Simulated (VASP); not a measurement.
# LaAlH6 (R-3m) in VASP: further runs

The runs below take LaAlH6 through single point, with PBEsol.

All numbers are computed with VASP 6.6.1; they aren't measurements. Logs are shortened: lines on timing, memory, paths and dates and some standing lists are left out, and cuts for length are marked.

### Step 1. The cell of the first run

Symmetry: R-3m, No. 166, trigonal system. Conventional cell: a = 6.441 Å, b = 6.441 Å, c = 6.252 Å, α = 90.00°, β = 90.00°, γ = 120.00°. Al (site symmetry -3m) has 6 H at 1.74 Å within 2.3 Å. H (site symmetry m) has 1 Al at 1.74 Å and 3 H at 2.21 to 2.30 Å within 2.3 Å. Within 3.2 Å of La (site symmetry -3m) lie 12 H at 2.39 to 2.41 Å and 2 Al at 3.13 Å.

### Step 2. Single point, PBEsol

INCAR

```
SYSTEM = LaAlH6
PREC = Accurate
ENCUT = 500
EDIFF = 1E-6
ISMEAR = 0
SIGMA = 0.02
LREAL = .FALSE.
LASPH = .TRUE.
NELM = 200
ALGO = Normal
ISIF = 2
LWAVE = .FALSE.
LCHARG = .FALSE.
GGA = PS
NBANDS = 20
GGA_COMPAT = .FALSE.
LMAXMIX = 6
```

KPOINTS

```
Automatic mesh
0
G
  6 6 6
  0 0 0
```

POSCAR

```
LaAlH6
1.0
    3.2206055819      1.8594174980      2.0839376249
   -3.2206055819      1.8594174980      2.0839376249
    0.0000000000     -3.7188350010      2.0839376205
Al H La
1 6 1
Direct
    0.0000000000      0.0000000000      0.0000000000
    0.9406501454      0.2977095281      0.2977095281
    0.2977095281      0.9406501454      0.2977095281
    0.2977095281      0.2977095281      0.9406501454
    0.0593498546      0.7022904719      0.7022904719
    0.7022904719      0.0593498546      0.7022904719
    0.7022904719      0.7022904719      0.0593498546
    0.5000000000      0.5000000000      0.5000000000
```

Potentials or basis: VASP PAW PBE potentials, release 64 (Al, H, La).

Started as:

```
$ cat potpaw_PBE.64/Al/POTCAR potpaw_PBE.64/H/POTCAR potpaw_PBE.64/La/POTCAR > POTCAR
$ mpirun -np 1 vasp_std > vasp.out
```

OUTCAR:

```text
SYSTEM = LaAlH6
   PREC = Accurate
   ENCUT = 500
   EDIFF = 1E-6
   ISMEAR = 0
   LREAL = .FALSE.
   LASPH = .TRUE.
   NELM = 200
   ISIF = 2
   GGA = PS

 ion  position               nearest neighbor table
   1  0.000  0.000  0.000-   4 1.74   7 1.74   2 1.74   5 1.74   6 1.74   3 1.74   8 3.13   8 3.13

   2  0.941  0.298  0.298-   1 1.74
   3  0.298  0.941  0.298-   1 1.74
   4  0.298  0.298  0.941-   1 1.74
   5  0.059  0.702  0.702-   1 1.74
   6  0.702  0.059  0.702-   1 1.74
   7  0.702  0.702  0.059-   1 1.74
   8  0.500  0.500  0.500-   1 3.13   1 3.13

  LATTYP: Found a trigonal (rhomboedric) cell.
 ALAT       =     4.2629250252
 COS(alpha) =    -0.1415362027

  Lattice vectors:

 A1 = (   3.2206055819,   1.8594174980,   2.0839376249)
 A2 = (  -3.2206055819,   1.8594174980,   2.0839376249)
 A3 = (   0.0000000000,  -3.7188350010,   2.0839376205)

Analysis of symmetry for initial positions (statically):
=====================================================================
 Subroutine PRICEL returns:
 Original cell was already a primitive cell.

 Routine SETGRP: Setting up the symmetry group for a
 trigonal (rhombohedral) supercell.

 Subroutine GETGRP returns: Found 12 space group operations
 (whereof 12 operations were pure point group operations)
 out of a pool of 12 trial point group operations.

The static configuration has the point symmetry D_3d.

Analysis of symmetry for dynamics (positions and initial velocities):
=====================================================================
 Subroutine PRICEL returns:
 Original cell was already a primitive cell.

 Routine SETGRP: Setting up the symmetry group for a
 trigonal (rhombohedral) supercell.

 Subroutine GETGRP returns: Found 12 space group operations
 (whereof 12 operations were pure point group operations)
 out of a pool of 12 trial point group operations.

The dynamic configuration has the point symmetry D_3d.

 Subroutine INISYM returns: Found 12 space group operations
 (whereof 12 operations are pure point group operations),
 and found     1 'primitive' translations

----------------------------------------------------------------------------------------

                                     Primitive cell

  volume of cell :      74.8773

  direct lattice vectors                    reciprocal lattice vectors
     3.220605582  1.859417498  2.083937625     0.155250305  0.089633805  0.159953604
    -3.220605582  1.859417498  2.083937625    -0.155250305  0.089633805  0.159953604
     0.000000000 -3.718835001  2.083937620     0.000000000 -0.179267611  0.159953604

  length of vectors
     4.262925025  4.262925025  4.262925025     0.240254098  0.240254098  0.240254098

  position of ions in fractional coordinates (direct lattice)
     0.000000000  0.000000000  0.000000000
     0.940650145  0.297709528  0.297709528
     0.297709528  0.940650145  0.297709528
     0.297709528  0.297709528  0.940650145
     0.059349855  0.702290472  0.702290472
     0.702290472  0.059349855  0.702290472
     0.702290472  0.702290472  0.059349855
     0.500000000  0.500000000  0.500000000

  ion indices of the primitive-cell ions
   primitive index   ion index
                 1           1
                 2           2
                 3           3
                 4           4
                 5           5
                 6           6
                 7           7
                 8           8

----------------------------------------------------------------------------------------

 KPOINTS: Automatic mesh

Automatic generation of k-mesh.
 Grid dimensions read from file:
 generate k-points for:    6    6    6

 Generating k-lattice:

  Cartesian coordinates                     Fractional coordinates (reciprocal lattice)
     0.025875051  0.014938968  0.026658934     0.166666667  0.000000000  0.000000000
    -0.025875051  0.014938968  0.026658934     0.000000000  0.166666667  0.000000000
     0.000000000 -0.029877935  0.026658934     0.000000000  0.000000000  0.166666667

  Length of vectors
     0.040042350  0.040042350  0.040042350

  Shift w.r.t. Gamma in fractional coordinates (k-lattice)
     0.000000000  0.000000000  0.000000000

 Subroutine IBZKPT returns following result:
 ===========================================

 Found     32 irreducible k-points:

 Following reciprocal coordinates:
            Coordinates               Weight
  0.000000  0.000000  0.000000      1.000000
  0.166667  0.000000 -0.000000      6.000000
  0.333333  0.000000  0.000000      6.000000
  0.500000  0.000000  0.000000      3.000000
  0.166667  0.166667 -0.000000      6.000000
  0.333333  0.166667  0.000000     12.000000
[... 16 lines left out ...]
  0.500000  0.500000  0.166667      6.000000
 -0.333333  0.500000  0.166667     12.000000
 [... further k-points ...]
   k-points           NKPTS =     32   k-points in BZ     NKDIM =     32   number of bands    NBANDS=     20
   number of dos      NEDOS =    301   number of ions     NIONS =      8
   total plane-waves  NPLWV =  32768
   dimension x,y,z NGX =    32 NGY =   32 NGZ =   32
   dimension x,y,z NGXF=    64 NGYF=   64 NGZF=   64
   ions per type =               1   6   1
   NGX,Y,Z   is equivalent  to a cutoff of  12.48, 12.48, 12.48 a.u.
   NGXF,Y,Z  is equivalent  to a cutoff of  24.96, 24.96, 24.96 a.u.
 SYSTEM =  LaAlH6
   PREC   = accura    normal or accurate (medium, high low for compatibility)
   ISTART =      0    job   : 0-new  1-cont  2-samecut
   ICHARG =      2    charge: 1-file 2-atom 10-const
   ISPIN  =      1    spin polarized calculation?
   LNONCOLLINEAR =      F non collinear calculations
   LSORBIT =      F    spin-orbit coupling
   LASPH  =      T    aspherical Exc in radial PAW
   ENCUT  =  500.0 eV  36.75 Ry    6.06 a.u.   7.77  7.77  7.77*2*pi/ulx,y,z
   NELM   =    200;   NELMIN=  2; NELMDL= -5     # of ELM steps
   EDIFF  = 0.1E-05   stopping-criterion for ELM
   LREAL  =      F    real-space projection
   EDIFFG = 0.1E-04   stopping-criterion for IOM
   NSW    =      0    number of steps for IOM
   IBRION =     -1    ionic relax: 0-MD 1-quasi-New 2-CG
   NFREE  =      0    steps in history (QN), initial steepest desc. (CG)
   ISIF   =      2    stress and relaxation
   ISYM   =      2    0-nonsym 1-usesym 2-fastsym
   POTIM  = 0.5000    time-step for ionic-motion
   TEBEG  =    0.0;   TEEND  =   0.0 temperature during run
   PSTRESS=    0.0 pullay stress
   NELECT =      20.0000    total number of electrons
   NUPDOWN=      -1.0000    fix difference up-down
   EMIN   =  10.00;   EMAX   =-10.00  energy-range for DOS
   EFERMI =   0.00;   METHOD = LEGACY
   ISMEAR =     0;   SIGMA  =   0.02  broadening in eV -4-tet -1-fermi 0-gaus
   EFERMI_NEDOS =   21; number of points for ismear=-14 and -15
   IALGO  =     38    algorithm
   IMIX   =      4    mixing-type and parameters
     AMIX     =   0.40;   BMIX     =  1.00
     AMIX_MAG =   1.60;   BMIX_MAG =  1.00
  volume/ion in A,a.u.               =       9.36        63.16
  Fermi-wavevector in a.u.,A,eV,Ry     =   1.054309  1.992356 15.123801  1.111568
  Thomas-Fermi vector in A             =   2.189464
   LORBIT       =      0    0 simple, 1 ext, 2 COOP (PROOUT), +10 PAW based schemes
   GGA     = PS    functional components
   LHFCALC =     F    Hartree Fock is set to
   AEXX    =    0.0000 exact exchange contribution
   IVDW    =     0    specifies the selected vdW correction
   LEPSILON=     F    determine dielectric tensor
   LRPA    =     F    only Hartree local field effects (RPA)
 non-spin polarized calculation
 Gauss-broadening in eV      SIGMA  =   0.02
  energy-cutoff  :      500.00
  volume of cell :       74.88
 maximum number of plane-waves:      1934
   NGX = 15   NGY = 15   NGZ = 15

 number of electron      20.0000004 magnetization

 Free energy of the ion-electron system (eV)
  ---------------------------------------------------
  ext. energy  EPLUGINS =         0.00000000
  ---------------------------------------------------
  free energy    TOTEN  =       -32.06258701 eV

  energy without entropy =      -32.06258701  energy(sigma->0) =      -32.06258701

 E-fermi :   3.9895     XC(G=0):  -9.7577

 val. band max:        3.8811244428   @ k =   0.5000   0.0000   0.0000
 cond. band min:       6.2219648874   @ k =   0.0000   0.0000   0.0000
 fundamental gap:      2.3408404446
 Fermi energy:         3.9894924092

 k-point     1 :       0.0000    0.0000    0.0000
  band No.  band energies     occupation
      1     -27.0724      2.00000
      2     -10.9637      2.00000
      3     -10.6955      2.00000
      4     -10.6955      2.00000
      5      -4.0089      2.00000
      6       1.4004      2.00000
[... 12 lines left out ...]
     19       8.2172      0.00000
     20       8.2172      0.00000

 k-point     2 :       0.1667    0.0000   -0.0000
  band No.  band energies     occupation
      1     -27.0673      2.00000
      2     -11.0117      2.00000
      3     -10.7622      2.00000
      4     -10.6899      2.00000
      5      -3.6901      2.00000
      6       0.8648      2.00000
[... 12 lines left out ...]
     19       8.3060      0.00000
     20       8.6162      0.00000
[... 465 lines left out ...]
      3     -11.1307      2.00000
      4     -10.8016      2.00000
      5      -2.2740      2.00000
      6       0.5986      2.00000
[... 12 lines left out ...]
     19       8.8744      0.00000
     20       9.4772      0.00000

 k-point    24 :      -0.3333    0.5000    0.1667
  band No.  band energies     occupation
      1     -27.0332      2.00000
      2     -11.1909      2.00000
      3     -11.0416      2.00000
      4     -10.8073      2.00000
      5      -2.0281      2.00000
      6      -0.0357      2.00000
[... 12 lines left out ...]
     19       8.5369      0.00000
     20       9.4992      0.00000

 [... further k-points ...]

------------------------ aborting loop because EDIFF is reached ----------------------------------------

  FORCE on cell =-STRESS in cart. coord.  units (eV):
  Direction    XX          YY          ZZ          XY          YZ          ZX
  --------------------------------------------------------------------------------------
  -------------------------------------------------------------------------------------
  Total       -0.1075180     -0.1075180     -0.1121822      0.0000000      0.0000000      0.0000000
  in kB       -2.3006017     -2.3006017     -2.4004022      0.0000000      0.0000000      0.0000000
  external PRESSURE =      -2.3338685 kB  Pullay stress =       0.0000000 kB

 VOLUME and BASIS-vectors are now :
 -----------------------------------------------------------------------------
  energy-cutoff  :      500.00
  volume of cell :       74.88
      direct lattice vectors                 reciprocal lattice vectors
     3.220605582  1.859417498  2.083937625     0.155250305  0.089633805  0.159953604
    -3.220605582  1.859417498  2.083937625    -0.155250305  0.089633805  0.159953604
     0.000000000 -3.718835001  2.083937620     0.000000000 -0.179267611  0.159953604

 POSITION                                       TOTAL-FORCE (eV/Angst)
 -----------------------------------------------------------------------------------
      0.00000      0.00000      0.00000         0.000000      0.000000     -0.000000
      2.07066      1.19550      3.20107        -0.002528     -0.001460      0.002795
     -2.07066      1.19550      3.20107         0.002528     -0.001460      0.002795
      0.00000     -2.39099      3.20107         0.000000      0.002920      0.002795
     -2.07066     -1.19550      3.05074         0.002528      0.001460     -0.002795
      2.07066     -1.19550      3.05074        -0.002528      0.001460     -0.002795
      0.00000      2.39099      3.05074         0.000000     -0.002920     -0.002795
      0.00000     -0.00000      3.12591        -0.000000     -0.000000      0.000000
 -----------------------------------------------------------------------------------
    total drift:                                0.000000      0.000000     -0.000000

  FREE ENERGIE OF THE ION-ELECTRON SYSTEM (eV)
  ---------------------------------------------------
  free  energy   TOTEN  =       -32.0625870143 eV

  energy  without entropy=      -32.0625870143  energy(sigma->0) =      -32.06258701
```

It took 45 s on 1 thread of Intel Xeon 8481C, shared host; peak memory 0.21 GiB.

Results:

```
Free energy            : -32.0626 eV
Pressure               : -0.2 GPa
Largest force          : 0.004 eV/Å
Band gap on the k mesh : 2.34 eV (least direct gap 2.93 eV)
```

Forces on the atoms (eV/Å):
```
Al   0.000  0.000  0.000
H   -0.003 -0.001  0.003
H    0.003 -0.001  0.003
H    0.000  0.003  0.003
H    0.003  0.001 -0.003
H   -0.003  0.001 -0.003
H    0.000 -0.003 -0.003
La   0.000  0.000  0.000
```

Levels at points of the mesh, in eV from the valence-band top:
```
           k point  band 6  band 7  band 8  band 9  band 10  band 11  band 12  band 13  band 14  band 15
(0.00, 0.00, 0.00)   -2.48   -2.48   -1.72   -1.72    -1.56     2.34     3.74     3.85     3.85     3.87
(0.50, 0.00, 0.00)   -5.19   -3.01   -2.77   -0.35     0.00     3.07     3.41     3.72     3.83     3.86
(0.50, 0.50, 0.00)   -3.25   -3.10   -2.91   -1.26    -0.67     2.39     3.47     3.54     3.97     3.99
(0.50, 0.50, 0.50)   -4.33   -3.43   -3.43   -1.40    -1.40     3.26     3.93     3.93     4.03     4.03
```

Caveat: the PAW data sets were made with another functional, which shifts forces and pressure a little; spin-orbit coupling is left out, which moves the levels of the heavy elements. A k mesh can miss the band edges.

### Step 3. Single point, PBEsol

INCAR

```
SYSTEM = LaAlH6
PREC = Accurate ; ENCUT = 500
EDIFF = 1E-6 ; ISMEAR = 0
SIGMA = 0.02 ; LREAL = .False.
LASPH = .True. ; NELM = 200
ALGO = Normal ; ISIF = 2
LWAVE = .False. ; LCHARG = .False.
GGA = PS ; NBANDS = 48
GGA_COMPAT = .False. ; LMAXMIX = 6
```

KPOINTS

```
Automatic mesh
0
Gamma
  2 2 2
  0 0 0
```

POSCAR

```
LaAlH6
1.0
    0.0000000000      0.0000000050     -6.2518128702
   -3.2206055819      5.5782524991      0.0000000044
    6.4412111639      0.0000000000      0.0000000000
Al H La
3 18 3
Direct
    0.6666666667      0.3333333333      0.6666666667
    0.3333333333      0.6666666667      0.3333333333
    1.0000000000      0.0000000000      0.0000000000
    0.1546435995      0.5476468724      0.0952937449
    0.8213102662      0.8809802058      0.7619604116
    0.4879769328      0.2143135391      0.4286270782
    0.1546435995      0.5476468724      0.4523531276
    0.8213102662      0.8809802058      0.1190197942
    0.4879769328      0.2143135391      0.7856864609
    0.1546435995      0.9047062551      0.4523531276
    0.8213102662      0.2380395884      0.1190197942
    0.4879769328      0.5713729218      0.7856864609
    0.1786897338      0.1190197942      0.2380395884
    0.8453564005      0.4523531276      0.9047062551
    0.5120230672      0.7856864609      0.5713729218
    0.1786897338      0.1190197942      0.8809802058
    0.8453564005      0.4523531276      0.5476468724
    0.5120230672      0.7856864609      0.2143135391
    0.1786897338      0.7619604116      0.8809802058
    0.8453564005      0.0952937449      0.5476468724
    0.5120230672      0.4286270782      0.2143135391
    0.1666666667      0.3333333333      0.6666666667
    0.8333333333      0.6666666667      0.3333333333
    0.5000000000      0.0000000000      0.0000000000
```

Potentials or basis: VASP PAW PBE potentials, release 64 (Al, H, La).

Started as:

```
$ cat potpaw_PBE.64/Al/POTCAR potpaw_PBE.64/H/POTCAR potpaw_PBE.64/La/POTCAR > POTCAR
$ mpirun -np 1 vasp_std > vasp.out
```

Run time: 87 s. Hardware: 1 thread of Intel Xeon (Emerald Rapids), shared host; peak memory 0.34 GiB.

Results (log left out):

```
Free energy            : -95.9282 eV
Pressure               : 0.0 GPa
Largest force          : 0.008 eV/Å
Band gap on the k mesh : 2.33 eV
```

Forces in eV/Å, atoms in the order of the input:
```
Al   0.000  0.000  0.000
Al   0.000  0.000  0.000
Al   0.000  0.000  0.000
H    0.006  0.004  0.002
H    0.006  0.004  0.002
H    0.006  0.004  0.002
H   -0.006  0.004  0.002
H   -0.006  0.004  0.002
H   -0.006  0.004  0.002
H    0.000 -0.007  0.002
H    0.000 -0.007  0.002
H    0.000 -0.007  0.002
H   -0.006 -0.004 -0.002
H   -0.006 -0.004 -0.002
H   -0.006 -0.004 -0.002
H    0.006 -0.004 -0.002
H    0.006 -0.004 -0.002
H    0.006 -0.004 -0.002
H    0.000  0.007 -0.002
H    0.000  0.007 -0.002
H    0.000  0.007 -0.002
La   0.000  0.000  0.000
La   0.000  0.000  0.000
La   0.000  0.000  0.000
```

Stress tensor (GPa, compression positive):
```
 0.16  0.00  0.00
 0.00  0.16  0.00
 0.00  0.00 -0.23
```

Levels at points of the mesh, in eV from the valence-band top:
```csv
k point,band 26,band 27,band 28,band 29,band 30,band 31,band 32,band 33,band 34,band 35
"(0.00, 0.00, 0.00)",-1.57,-1.25,-1.25,-1.25,-1.25,2.33,3.36,3.36,3.75,3.75
"(0.50, 0.00, 0.00)",-1.40,-0.35,-0.35,-0.35,-0.35,3.01,3.01,3.27,3.51,3.51
"(0.00, 0.50, 0.00)",-2.06,-1.26,-0.68,-0.61,-0.61,2.38,3.23,3.23,3.46,3.46
"(0.50, 0.50, 0.00)",-1.05,-0.89,-0.89,-0.35,0.00,2.68,2.68,3.07,3.42,3.58
```

Caveat: the k points lie up to 0.56 Å⁻¹ apart; the PAW data sets were made with another functional, which shifts forces and pressure a little; spin-orbit coupling is left out, which moves the levels of the heavy elements.
